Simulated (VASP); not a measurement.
# Al2Zn (P-3m1) in VASP: notebook

Al2Zn is run at these levels: PBEsol; tasks: single point.

All numbers are computed with VASP 6.6.1; they aren't measurements. Logs are shortened: lines on timing, memory, paths and dates and some standing lists are left out, and cuts for length are marked.

## Step 1: The cell of the first run

It takes space group P-3m1 (No. 164, trigonal). The conventional cell has a = 3.011 Å, b = 3.011 Å, c = 5.959 Å, α = 90.00°, β = 90.00°, γ = 120.00°. Within 3.3 Å of Al (site symmetry 3m) lie 3 Zn at 2.51 Å and 9 Al at 2.90 to 3.01 Å. Within 3.3 Å of Zn (site symmetry -3m) lie 6 Al at 2.51 Å and 6 Zn at 3.01 Å.

## Step 2: Single point, PBEsol

INCAR reads:

```
SYSTEM = Al2Zn
  PREC = Accurate
  ENCUT = 520
  EDIFF = 1E-7
  ISMEAR = 0
  SIGMA = 0.15
  LREAL = .False.
  LASPH = .True.
  NELM = 60
  ALGO = Fast
  ISIF = 2
  LWAVE = .False.
  LCHARG = .False.
  GGA = PS
  NBANDS = 16
```

KPOINTS reads:

```
regular mesh
0
Gamma
  18 18 6
  0 0 0
```

POSCAR reads:

```
Al2Zn
1.0
    3.0105569201      0.0000000000      0.0000000000
   -1.5052784601      2.6072187724      0.0000000000
    0.0000000000      0.0000000000      5.9590963677
Al Zn
2 1
Direct
    0.3333333333      0.6666666667      0.3049767391
    0.6666666667      0.3333333333      0.6950232609
    0.0000000000      0.0000000000      0.0000000000
```

Potentials or basis: VASP PAW PBE potentials, release 64 (Al, Zn).

Launch:

```sh
$ cat potpaw_PBE.64/Al/POTCAR potpaw_PBE.64/Zn/POTCAR > POTCAR
$ mpirun -np 1 vasp_std > vasp.out
```

OUTCAR:

```text
SYSTEM = Al2Zn
   PREC = Accurate
   ENCUT = 520
   EDIFF = 1E-7
   ISMEAR = 0
   LREAL = .False.
   LASPH = .True.
   NELM = 60
   ISIF = 2
   GGA = PS

 ion  position               nearest neighbor table
   1  0.333  0.667  0.305-   3 2.51   3 2.51   3 2.51   2 2.90   2 2.90   2 2.90
   2  0.667  0.333  0.695-   3 2.51   3 2.51   3 2.51   1 2.90   1 2.90   1 2.90
   3  0.000  0.000  0.000-   1 2.51   2 2.51   2 2.51   1 2.51   2 2.51   1 2.51

  LATTYP: Found a hexagonal cell.
 ALAT       =     3.0105569201
 C/A-ratio  =     1.9794000000

  Lattice vectors:

 A1 = (   3.0105569201,   0.0000000000,   0.0000000000)
 A2 = (  -1.5052784601,   2.6072187724,   0.0000000000)
 A3 = (   0.0000000000,   0.0000000000,   5.9590963677)

Analysis of symmetry for initial positions (statically):
=====================================================================
 Subroutine PRICEL returns:
 Original cell was already a primitive cell.

 Routine SETGRP: Setting up the symmetry group for a
 hexagonal supercell.

 Subroutine GETGRP returns: Found 12 space group operations
 (whereof 12 operations were pure point group operations)
 out of a pool of 24 trial point group operations.

The static configuration has the point symmetry D_3d.

Analysis of symmetry for dynamics (positions and initial velocities):
=====================================================================
 Subroutine PRICEL returns:
 Original cell was already a primitive cell.

 Routine SETGRP: Setting up the symmetry group for a
 hexagonal supercell.

 Subroutine GETGRP returns: Found 12 space group operations
 (whereof 12 operations were pure point group operations)
 out of a pool of 24 trial point group operations.

The dynamic configuration has the point symmetry D_3d.

 Subroutine INISYM returns: Found 12 space group operations
 (whereof 12 operations are pure point group operations),
 and found     1 'primitive' translations

----------------------------------------------------------------------------------------

                                     Primitive cell

  volume of cell :      46.7740

  direct lattice vectors                    reciprocal lattice vectors
     3.010556920  0.000000000  0.000000000     0.332164455  0.191775238  0.000000000
    -1.505278460  2.607218772  0.000000000     0.000000000  0.383550476  0.000000000
     0.000000000  0.000000000  5.959096368     0.000000000  0.000000000  0.167810678

  length of vectors
     3.010556920  3.010556920  5.959096368     0.383550476  0.383550476  0.167810678

  position of ions in fractional coordinates (direct lattice)
     0.333333333  0.666666667  0.304976739
     0.666666667  0.333333333  0.695023261
     0.000000000  0.000000000  0.000000000

  ion indices of the primitive-cell ions
   primitive index   ion index
                 1           1
                 2           2
                 3           3

----------------------------------------------------------------------------------------

 KPOINTS: regular mesh

Automatic generation of k-mesh.
 Grid dimensions read from file:
 generate k-points for:   18   18    6

 Generating k-lattice:

  Cartesian coordinates                     Fractional coordinates (reciprocal lattice)
     0.018453581  0.010654180  0.000000000     0.055555556  0.000000000  0.000000000
     0.000000000  0.021308360  0.000000000     0.000000000  0.055555556  0.000000000
     0.000000000  0.000000000  0.027968446     0.000000000  0.000000000  0.166666667

  Length of vectors
     0.021308360  0.021308360  0.027968446

  Shift w.r.t. Gamma in fractional coordinates (k-lattice)
     0.000000000  0.000000000  0.000000000

 Subroutine IBZKPT returns following result:
 ===========================================

 Found    202 irreducible k-points:

 Following reciprocal coordinates:
            Coordinates               Weight
  0.000000  0.000000  0.000000      1.000000
  0.055556  0.000000  0.000000      6.000000
  0.111111  0.000000  0.000000      6.000000
  0.166667  0.000000  0.000000      6.000000
  0.222222  0.000000  0.000000      6.000000
  0.277778  0.000000  0.000000      6.000000
[... 16 lines left out ...]
  0.333333  0.111111  0.000000     12.000000
  0.388889  0.111111  0.000000     12.000000
 [... further k-points ...]
   k-points           NKPTS =    202   k-points in BZ     NKDIM =    202   number of bands    NBANDS=     16
   number of dos      NEDOS =    301   number of ions     NIONS =      3
   total plane-waves  NPLWV =  27648
   dimension x,y,z NGX =    24 NGY =   24 NGZ =   48
   dimension x,y,z NGXF=    48 NGYF=   48 NGZF=   96
   ions per type =               2   1
   NGX,Y,Z   is equivalent  to a cutoff of  13.25, 13.25, 13.39 a.u.
   NGXF,Y,Z  is equivalent  to a cutoff of  26.51, 26.51, 26.78 a.u.
 SYSTEM =  Al2Zn
   PREC   = accura    normal or accurate (medium, high low for compatibility)
   ISTART =      0    job   : 0-new  1-cont  2-samecut
   ICHARG =      2    charge: 1-file 2-atom 10-const
   ISPIN  =      1    spin polarized calculation?
   LNONCOLLINEAR =      F non collinear calculations
   LSORBIT =      F    spin-orbit coupling
   LASPH  =      T    aspherical Exc in radial PAW
   ENCUT  =  520.0 eV  38.22 Ry    6.18 a.u.   5.60  5.60 11.08*2*pi/ulx,y,z
   NELM   =     60;   NELMIN=  2; NELMDL= -5     # of ELM steps
   EDIFF  = 0.1E-06   stopping-criterion for ELM
   LREAL  =      F    real-space projection
   EDIFFG = 0.1E-05   stopping-criterion for IOM
   NSW    =      0    number of steps for IOM
   IBRION =     -1    ionic relax: 0-MD 1-quasi-New 2-CG
   NFREE  =      0    steps in history (QN), initial steepest desc. (CG)
   ISIF   =      2    stress and relaxation
   ISYM   =      2    0-nonsym 1-usesym 2-fastsym
   POTIM  = 0.5000    time-step for ionic-motion
   TEBEG  =    0.0;   TEEND  =   0.0 temperature during run
   PSTRESS=    0.0 pullay stress
   NELECT =      18.0000    total number of electrons
   NUPDOWN=      -1.0000    fix difference up-down
   EMIN   =  10.00;   EMAX   =-10.00  energy-range for DOS
   EFERMI =   0.00;   METHOD = LEGACY
   ISMEAR =     0;   SIGMA  =   0.15  broadening in eV -4-tet -1-fermi 0-gaus
   EFERMI_NEDOS =   21; number of points for ismear=-14 and -15
   IALGO  =     68    algorithm
   IMIX   =      4    mixing-type and parameters
     AMIX     =   0.40;   BMIX     =  1.00
     AMIX_MAG =   1.60;   BMIX_MAG =  1.00
  volume/ion in A,a.u.               =      15.59       105.22
  Fermi-wavevector in a.u.,A,eV,Ry     =   1.190778  2.250244 19.292408  1.417952
  Thomas-Fermi vector in A             =   2.326855
   LORBIT       =      0    0 simple, 1 ext, 2 COOP (PROOUT), +10 PAW based schemes
   GGA     = PS    functional components
   LHFCALC =     F    Hartree Fock is set to
   AEXX    =    0.0000 exact exchange contribution
   IVDW    =     0    specifies the selected vdW correction
   LEPSILON=     F    determine dielectric tensor
   LRPA    =     F    only Hartree local field effects (RPA)
 non-spin polarized calculation
 RMM-DIIS sequential band-by-band and
 Gauss-broadening in eV      SIGMA  =   0.15
  energy-cutoff  :      520.00
  volume of cell :       46.77
 maximum number of plane-waves:      1283
 NGX is ok and might be reduce to    24
   NGX = 11   NGY = 11   NGZ = 23

 number of electron      18.0000011 magnetization

 Free energy of the ion-electron system (eV)
  ---------------------------------------------------
  ext. energy  EPLUGINS =         0.00000000
  ---------------------------------------------------
  free energy    TOTEN  =        -9.38911304 eV

  energy without entropy =       -9.37934829  energy(sigma->0) =       -9.38423067

 E-fermi :   6.7677     XC(G=0): -10.8134

 val. band max:        6.7527848034   @ k =   0.0000   0.3889   0.1667
 cond. band min:       6.7778156360   @ k =   0.3889   0.1111   0.0000
 fundamental gap:      0.0250308326
 Fermi energy:         6.7677010483

 k-point     1 :       0.0000    0.0000    0.0000
  band No.  band energies     occupation
      1      -4.5363      2.00000
      2      -1.7624      2.00000
      3      -1.3606      2.00000
      4      -1.3606      2.00000
      5      -1.1911      2.00000
      6      -1.1911      2.00000
[... 8 lines left out ...]
     15      18.7323      0.00000
     16      18.7340      0.00000

 k-point     2 :       0.0556    0.0000    0.0000
  band No.  band energies     occupation
      1      -4.4684      2.00000
      2      -1.7415      2.00000
      3      -1.3780      2.00000
      4      -1.3500      2.00000
      5      -1.2444      2.00000
      6      -1.1925      2.00000
[... 8 lines left out ...]
     15      17.5623      0.00000
     16      18.0966      0.00000

 k-point     3 :       0.1111    0.0000    0.0000
  band No.  band energies     occupation
      1      -4.2655      2.00000
      2      -1.6859      2.00000
      3      -1.4412      2.00000
      4      -1.3210      2.00000
      5      -1.3173      2.00000
      6      -1.1947      2.00000
[... 8 lines left out ...]
     15      17.0236      0.00000
     16      17.0589      0.00000

 k-point     4 :       0.1667    0.0000    0.0000
  band No.  band energies     occupation
      1      -3.9309      2.00000
      2      -1.6219      2.00000
      3      -1.5272      2.00000
      4      -1.3535      2.00000
      5      -1.2858      2.00000
      6      -1.1880      2.00000
[... 8 lines left out ...]
     15      15.7179      0.00000
     16      16.4828      0.00000
[... 324 lines left out ...]
 k-point    22 :       0.2778    0.1111    0.0000
  band No.  band energies     occupation
      1      -2.1610      2.00000
      2      -1.7454      2.00000
      3      -1.5235      2.00000
      4      -1.3303      2.00000
      5      -1.2282      2.00000
      6      -0.8361      2.00000
[... 8 lines left out ...]
     15      14.0568      0.00000
     16      15.2223      0.00000

 k-point    23 :       0.3333    0.1111    0.0000
  band No.  band energies     occupation
      1      -1.8740      2.00000
      2      -1.6883      2.00000
      3      -1.5033      2.00000
      4      -1.3406      2.00000
      5      -1.1084      2.00000
      6      -0.4212      2.00000
[... 8 lines left out ...]
     15      14.6970      0.00000
     16      15.7341      0.00000

 k-point    24 :       0.3889    0.1111    0.0000
  band No.  band energies     occupation
      1      -1.8603      2.00000
      2      -1.6429      2.00000
      3      -1.4346      2.00000
      4      -1.3510      2.00000
      5      -1.0304      2.00000
      6       0.3839      2.00000
[... 8 lines left out ...]
     15      15.1506      0.00000
     16      16.2133      0.00000

 [... further k-points ...]
[... 5 lines left out ...]
  --------------------------------------------------------------------------------------
  -------------------------------------------------------------------------------------
  Total        0.8323394      0.8323394      2.5730155     -0.0000000      0.0000000      0.0000000
  in kB       28.5105955     28.5105955     88.1349702     -0.0000000      0.0000000      0.0000000
  external PRESSURE =      48.3853871 kB  Pullay stress =       0.0000000 kB

 VOLUME and BASIS-vectors are now :
 -----------------------------------------------------------------------------
  energy-cutoff  :      520.00
  volume of cell :       46.77
      direct lattice vectors                 reciprocal lattice vectors
     3.010556920  0.000000000  0.000000000     0.332164455  0.191775238  0.000000000
    -1.505278460  2.607218772  0.000000000     0.000000000  0.383550476  0.000000000
     0.000000000  0.000000000  5.959096368     0.000000000  0.000000000  0.167810678

 POSITION                                       TOTAL-FORCE (eV/Angst)
 -----------------------------------------------------------------------------------
     -0.00000      1.73815      1.81739        -0.000000      0.000000      1.469367
      1.50528      0.86907      4.14171         0.000000      0.000000     -1.469367
      0.00000      0.00000      0.00000        -0.000000      0.000000     -0.000000
 -----------------------------------------------------------------------------------
    total drift:                               -0.000000      0.000000     -0.000000

  FREE ENERGIE OF THE ION-ELECTRON SYSTEM (eV)
  ---------------------------------------------------
  free  energy   TOTEN  =        -9.3891130395 eV

  energy  without entropy=       -9.3793482947  energy(sigma->0) =       -9.38423067
```

It took 3.5 min on 1 thread of Intel Xeon 8259CL, shared host; peak memory 0.28 GiB.

Results:

```yaml
Free_energy: -9.3891 eV
Pressure: 4.8 GPa
Largest_force: 1.469 eV/Å
Band_gap_on_the_k_mesh: zero (bands 9 and 10 overlap by 7.07 eV)
```

Forces on the atoms (eV/Å):
```
Al   0.000  0.000  1.469
Al   0.000  0.000 -1.469
Zn   0.000  0.000  0.000
```

Caveat: the stress differs along the axes, from 3 to 9 GPa; the PAW data sets were made with another functional, which shifts forces and pressure a little.

## Step 3: Single point, PBEsol

INCAR reads:

```
PREC = Accurate
ENCUT = 520
EDIFF = 1E-6
ISMEAR = 0
SIGMA = 0.15
LREAL = False
LASPH = True
NELM = 60
ALGO = Fast
ISIF = 2
LWAVE = False
LCHARG = False
GGA = PS
NBANDS = 16
```

KPOINTS reads:

```
Automatic mesh
0
Gamma
  18 18 6
```

POSCAR reads:

```
Al2Zn
1.0
    2.6805682273      0.0000000000      0.0000000000
   -1.3402841137      2.3214401814      0.0000000000
    0.0000000000      0.0000000000      7.5165813661
Al Zn
2 1
Direct
    0.3333333333      0.6666666667      0.3170377811
    0.6666666667      0.3333333333      0.6829622189
    0.0000000000      0.0000000000      0.0000000000
```

Potentials or basis: VASP PAW PBE potentials, release 64 (Al, Zn).

Launch:

```sh
$ cat potpaw_PBE.64/Al/POTCAR potpaw_PBE.64/Zn/POTCAR > POTCAR
$ mpirun -np 1 vasp_std > vasp.out
```

It took 3.3 min on 1 thread of Intel Xeon 8259CL, shared host; peak memory 0.27 GiB.

The run converged. Its results:

- Free energy: -9.5402 eV
- Pressure: 2.9 GPa
- Largest force: 0.345 eV/Å
- Band gap on the k mesh: zero (bands 9 and 10 overlap by 3.20 eV)

Forces on the atoms (eV/Å):
```
Al   0.000  0.000  0.345
Al   0.000  0.000 -0.345
Zn   0.000  0.000  0.000
```

Stress tensor (GPa, compression positive):
```
 6.32  0.00  0.00
 0.00  6.32  0.00
 0.00  0.00 -4.07
```

Levels at points of the mesh, in eV from the Fermi level:
```
           k point  band 5  band 6  band 7  band 8  band 9  band 10  band 11  band 12  band 13  band 14
(0.00, 0.00, 0.00)   -7.77   -7.44   -7.34   -7.34   -0.98    -0.07    11.25    11.65    13.56    13.56
(0.50, 0.00, 0.00)   -7.04   -4.30   -4.12   -2.74   -1.43    -1.36    -0.34     5.15     5.74     6.43
(0.00, 0.00, 0.50)   -7.77   -7.34   -7.34   -5.07   -4.89     4.82     5.32    13.84    13.84    13.98
(0.50, 0.00, 0.50)   -7.04   -4.14   -3.60   -3.56   -2.89     1.21     1.68     1.70     2.53     8.71
```

Caveat: the stress differs along the axes, from -4 to 6 GPa; the PAW data sets were made with another functional, which shifts forces and pressure a little.

The gap in the log of VASP goes by the Fermi energy; the results here count the filled bands.